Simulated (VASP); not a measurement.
# What goes wrong when P2W is relaxed with a bad input, part 2 of 2

Aim: see how common mistakes in a VASP relaxation show up, on P2W. The starting structure is a measured crystal structure from the Crystallography Open Database. The first relaxation on each setting starts from this cell expanded by 3 % in volume.

VASP 6.6.1.

Results so far: reference 14.46 Å³ an atom; too few electronic steps 14.45 Å³ an atom; a cutoff far too low 13.31 Å³ an atom.

## 5. Relaxation with too few ionic steps

Level of this step: PBEsol; plane waves and PAW (W, P) (VASP).

A slip made on purpose: too few ionic steps. Against step 2 the input has NSW = 2 (also changed: NELM).

INCAR

```
SYSTEM = P2W
PREC = Accurate
ENCUT = 450
EDIFF = 1E-06
NELM = 60
ISMEAR = 0
SIGMA = 0.05
LREAL = .FALSE.
ALGO = Normal
GGA = PS
NBANDS = 22
LASPH = .TRUE.
LORBIT = 11
LWAVE = .FALSE.
LCHARG = .FALSE.
KPAR = 8
IBRION = 2
NSW = 2
ISIF = 3
EDIFFG = -0.006
```

POSCAR

```
P2W
1.0
    3.1962376816      0.0000000000      0.0000000000
    0.0000000000      0.0000000000      5.0224428065
    1.5981188408     -5.6352006229      0.0000000000
W P
2 4
Direct
    0.9068600000      0.5000000000      0.1862800000
    0.0931400000      0.0000000000      0.8137200000
    0.7020000000      0.3003000000      0.5960000000
    0.2980000000      0.8003000000      0.4040000000
    0.5701000000      0.6167000000      0.8598000000
    0.4299000000      0.1167000000      0.1402000000
```

KPOINTS

```
Automatic mesh
0
Gamma
10 6 10
0 0 0
```

The projector-augmented-wave data sets are W and P (PBE family, release 64).

Command:

```bash
$ mpirun -np 8 vasp_std
```

Log:

```text
[... set-up lines as in an earlier step ...]
 entering main loop
       N       E                     dE             d eps       ncg     rms          rms(c)
[... 4 cycles as in an earlier step ...]
DAV:   5    -0.555955632924E+02   -0.51480E-02   -0.51428E-02  7464   0.123E+00    0.350E+01
DAV:   6    -0.539127545182E+02    0.16828E+01   -0.83197E+00  8528   0.140E+01    0.139E+01
DAV:   7    -0.536669772977E+02    0.24578E+00   -0.15844E+00  7462   0.741E+00    0.920E+00
DAV:   8    -0.535755914514E+02    0.91386E-01   -0.27334E-01  7836   0.330E+00    0.679E-01
[...]
DAV:  12    -0.535745960269E+02   -0.46893E-05   -0.56675E-05  6934   0.492E-02    0.177E-02
DAV:  13    -0.535745940722E+02    0.19547E-05   -0.46400E-06  6716   0.122E-02    0.843E-03
DAV:  14    -0.535745935281E+02    0.54409E-06   -0.13942E-06  5130   0.719E-03
   1 F= -.53574594E+02 E0= -.53573377E+02  d E =-.535746E+02
[...]
N       E                     dE             d eps       ncg     rms          rms(c)
DAV:   1    -0.537699369052E+02   -0.19534E+00   -0.20041E+01  5720   0.273E+01    0.116E+01
DAV:   2    -0.534425795406E+02    0.32736E+00   -0.55997E-01  6794   0.451E+00    0.686E+00
DAV:   3    -0.532962272297E+02    0.14635E+00   -0.34950E-01  6212   0.320E+00    0.124E+00
DAV:   4    -0.532961655243E+02    0.61705E-04   -0.87382E-03  6878   0.564E-01    0.733E-01
DAV:   5    -0.532960847441E+02    0.80780E-04   -0.16019E-03  6960   0.202E-01    0.918E-02
DAV:   6    -0.532960475260E+02    0.37218E-04   -0.17300E-04  7650   0.840E-02    0.503E-02
DAV:   7    -0.532960458134E+02    0.17127E-05   -0.13494E-05  6734   0.223E-02    0.283E-02
DAV:   8    -0.532960444486E+02    0.13648E-05   -0.22135E-06  5054   0.871E-03    0.108E-02
DAV:   9    -0.532960437376E+02    0.71097E-06   -0.13383E-06  4348   0.619E-03
   2 F= -.53296044E+02 E0= -.53295560E+02  d E =0.278550E+00
 trial-energy change:    0.278550  1 .order    0.314556   -0.537897    1.167008
 step:   0.3441(harm=  0.3155)  dis= 0.00335  next Energy=   -53.668605 (dE=-0.940E-01)
```

The job ended after 51 s (8 MPI ranks of AMD EPYC 7R43, shared host; peak memory 2.4 GiB).

OUTCAR, selected parts (step 5):

```text
  Total        9.3246531     11.2779364      9.9336619      0.0000000      0.0000000      0.0000000
  in kB      185.3323973    224.1549335    197.4367673      0.0000000      0.0000000      0.0000000
  external PRESSURE =     202.3080327 kB  Pullay stress =       0.0000000 kB

 POSITION                                       TOTAL-FORCE (eV/Angst)
 -----------------------------------------------------------------------------------
      3.07487     -1.01139      2.41685         0.000000     -0.053479      0.030658
      1.53743     -4.40977      4.83478        -0.000000      0.053479      0.030658
      3.07487     -3.23289      1.44675         0.000000      0.681352      0.098484
      1.53743     -2.18826      3.86468         0.000000     -0.681352      0.098484
      3.07487     -4.67046      2.98881         0.000000      0.518259     -0.129141
      1.53743     -0.75069      0.57088        -0.000000     -0.518259     -0.129141
 -----------------------------------------------------------------------------------
    total drift:                                0.000000     -0.000000      0.000477

  FREE ENERGIE OF THE ION-ELECTRON SYSTEM (eV)
  ---------------------------------------------------
  free  energy   TOTEN  =       -53.2960437376 eV

  energy  without entropy=      -53.2950759753  energy(sigma->0) =      -53.29555986

[... 1 part as in an earlier step ...]

[... 2 further parts left out ...]
[key lines of the parts left out:]
E-fermi :  10.2399
```

The relaxation used up its 2 ionic steps (NSW) before forces and stress met EDIFFG.

## 6. Relaxation with the cell held fixed (ISIF = 2)

A slip made on purpose: the cell held fixed (ISIF = 2). Against step 2 the input has ISIF = 2 (also changed: NELM).

Edit INCAR of step 5 so:

```diff
@@ -17,4 +17,4 @@
 IBRION = 2
-NSW = 2
-ISIF = 3
+NSW = 50
+ISIF = 2
 EDIFFG = -0.006
```

POSCAR is that of step 5.

KPOINTS is that of step 5.

Command:

```bash
$ mpirun -np 8 vasp_std
```

Log:

```text
[... set-up lines as in an earlier step ...]
 entering main loop
       N       E                     dE             d eps       ncg     rms          rms(c)
[... 14 cycles as in an earlier step ...]
   1 F= -.53574594E+02 E0= -.53573377E+02  d E =-.535746E+02
[...]
2 F= -.53578124E+02 E0= -.53576918E+02  d E =-.353077E-02
[...]
3 F= -.53578131E+02 E0= -.53576924E+02  d E =-.353774E-02
[...]
4 F= -.53578698E+02 E0= -.53577510E+02  d E =-.566448E-03
[...]
5 F= -.53578761E+02 E0= -.53577582E+02  d E =-.629389E-03
[...]
6 F= -.53578802E+02 E0= -.53577608E+02  d E =-.411460E-04
 trial-energy change:   -0.000041  1 .order   -0.000044   -0.000089    0.000000
 step:   1.0786(harm=  1.0786)  dis= 0.00100  next Energy=   -53.578805 (dE=-0.444E-04)
 reached required accuracy - stopping structural energy minimisation
```

Run time: 1.8 min. Hardware: 8 MPI ranks; peak memory 2.4 GiB.

OUTCAR, selected parts (step 6):

```text
  Total       -4.4898386     -4.6481088     -4.3775398      0.0000000      0.0000000      0.0000000
  in kB      -79.5202725    -82.3234222    -77.5313299      0.0000000      0.0000000      0.0000000
  external PRESSURE =     -79.7916749 kB  Pullay stress =       0.0000000 kB

 POSITION                                       TOTAL-FORCE (eV/Angst)
 -----------------------------------------------------------------------------------
      3.19624     -1.05380      2.50851        -0.000000     -0.001088      0.002458
      1.59812     -4.58140      5.01973         0.000000      0.001088      0.002458
      3.19624     -3.36591      1.50531        -0.000000      0.002360     -0.000389
      1.59812     -2.26929      4.01653         0.000000     -0.002360     -0.000389
      3.19624     -4.85791      3.10298         0.000000     -0.002448     -0.002069
      1.59812     -0.77729      0.59176         0.000000      0.002448     -0.002069
 -----------------------------------------------------------------------------------
    total drift:                                0.000000     -0.000000     -0.002535

  FREE ENERGIE OF THE ION-ELECTRON SYSTEM (eV)
  ---------------------------------------------------
  free  energy   TOTEN  =       -53.5788018005 eV

  energy  without entropy=      -53.5764150729  energy(sigma->0) =      -53.57760844

[... 2 parts as in an earlier step ...]

[... 2 further parts left out ...]
[key lines of the parts left out:]
E-fermi :   8.7471
```

With the cell held fixed (ISIF = 2) the cell ends at 15.077 Å³ an atom, +4.29 % from the reference.

## 7. The runs compared

| run | ended | volume (Å³/atom) | change (%) | pressure left (GPa) | core minutes |
| --- | --- | --- | --- | --- | --- |
| reference | converged | 14.456 | - | 0.0 | 22.7 |
| too few electronic steps | converged | 14.453 | -0.02 | 0.05 | 18.1 |
| a cutoff far too low | converged | 13.31 | -7.93 | 0.0 | 7.2 |
| too few ionic steps | not converged | - | - | - | 6.8 |
| the cell held fixed (ISIF = 2) | converged | 15.077 | 4.29 | -7.98 | 14.1 |

Core minutes are wall time times ranks, summed over the relaxations behind a row (those for a bulk modulus apart), on shared hosts.

## 8. What came out

```json
{
 "volume of the reference": "14.46 Å³/atom",
 "volume against the reference, too few electronic steps": "-0.02 %",
 "volume against the reference, a cutoff far too low": "-7.93 %",
 "volume against the reference, the cell held fixed (ISIF = 2)": "+4.29 %",
 "run with too few ionic steps": "not converged"
}
```

**Reading.** The run with too few ionic steps didn't converge. Finished, but with signs in the output that stand out against the reference: too few electronic steps, with the volume changed by less than 0.1 % (signs: warnings that the electronic loop ran out of cycles, -19.9 GPa at the first ionic step (of the first relaxations, not shown; reference: -8.3 GPa) and an energy that rises by up to 1.2 eV an atom on the way); a cutoff far too low, with the volume changed by -7.9 % (signs: -35.0 GPa at the first ionic step (of the first relaxations, not shown; reference: -8.3 GPa) and an energy that rises by up to 2.8 eV an atom on the way); the cell held fixed (ISIF = 2), with the volume kept at the input's, +4.3 % from the reference (signs: a stress of up to 8.2 GPa). The reference was restarted once and the runs with a slip weren't, so their cells may not have settled fully. Further runs on this material are not shown.

[Lines on the potential files, build, host, timing and source positions are cut from VASP's logs without a mark.]

[Logs are printed without paths, hosts, clocks, repeated set-up lines and the standing remarks that a program may print on its own settings, such as how far it seeks lower states.]

[Hosts, paths, dates, database ids (printed as entryN), source tags and the programs' standing remarks are cut or masked in the printed files.]
